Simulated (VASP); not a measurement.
From an unnamed-code input to VASP: LaAs (strained measured structure)

Unnamed-code input

```yaml
crystal:
  lattice:
    - [0.0, 2.9605760085, 3.1020285085]
    - [2.9605760085, 0.0, 3.1020285085]
    - [2.9605760085, 2.9605760085, 0.0]
  atoms:
    - { symbol: La, position: [0.5, 0.5, 0.5] }
    - { symbol: As, position: [0.0, 0.0, 0.0] }
kpoints:
  mp_grid: { grid: [8, 8, 8] }
  band_path:
    path:
      - [0.0, 0.0, 0.0]
      - [0.5, 0.0, 0.5]
      - [0.625, 0.25, 0.625]
      - [0.375, 0.375, 0.75]
      - [0.5, 0.5, 0.5]
      - [0.5, 0.25, 0.75]
      - [-0.005127, 0.389811, 0.384684]
    npoints: 1
hamiltonian:
  xc: r2scan
scf:
  occupations: { method: fermi_dirac, width: 0.02 }
  n_extra_bands: 4
output:
  forces: true
  stress: true
  eigenvalues: true
```

Q: Write VASP inputs for this cell and level of theory.

A: 

INCAR

```
ALGO = Normal
NELM = 120
PREC = Accurate
LREAL = .FALSE.
NBANDS = 15
SIGMA = 0.02
LCHARG = .FALSE.
NSW = 0
LWAVE = .FALSE.
EDIFF = 1E-7
IBRION = -1
LASPH = .TRUE.
ISIF = 2
METAGGA = R2SCAN
ENCUT = 520
ISMEAR = -1
```

KPOINTS

```
KPOINTS created by Atomic Simulation Environment
0
Gamma
8 8 8
0 0 0
```

KPOINTS_OPT

```
special points
7
Reciprocal
0.0000000000 0.0000000000 0.0000000000 1
0.5000000000 0.0000000000 0.5000000000 1
0.6250000000 0.2500000000 0.6250000000 1
0.3750000000 0.3750000000 0.7500000000 1
0.5000000000 0.5000000000 0.5000000000 1
0.5000000000 0.2500000000 0.7500000000 1
-0.0051270000 0.3898110000 0.3846840000 1
```

POSCAR

```
La As
 1.0000000000000000
     0.0000000000000000    2.9605760084999999    3.1020285085000001
     2.9605760084999999    0.0000000000000000    3.1020285085000001
     2.9605760084999999    2.9605760084999999    0.0000000000000000
 La  As
   1   1
Cartesian
  2.9605760084999995  2.9605760084999995  3.1020285085000001
  0.0000000000000000  0.0000000000000000  0.0000000000000000
```

VASP ran with the recommended PBE PAW datasets (16 valence electrons in the cell). Other inputs would serve too.

```
                                                     unnamed                               VASP
gap between bands v and c  -0.21 eV (bands overlap: a metal)  -0.22 eV (bands overlap: a metal)
         least direct gap                            0.01 eV                            0.01 eV
                 pressure                            8.2 GPa                            8.0 GPa
```

The two codes use different PAW datasets and cutoffs. VASP's cell holds 16 valence electrons and the unnamed code's 26. The unnamed code's stress includes a Pulay correction; VASP's doesn't.

Cost: the r2SCAN single point behind this (2 atoms in its input) needed 6.1 min of wall time on one MPI rank of Intel Xeon Platinum 8488C. Command: `mpirun -np 1 vasp_std`. The host was shared with other jobs, which can slow a run.
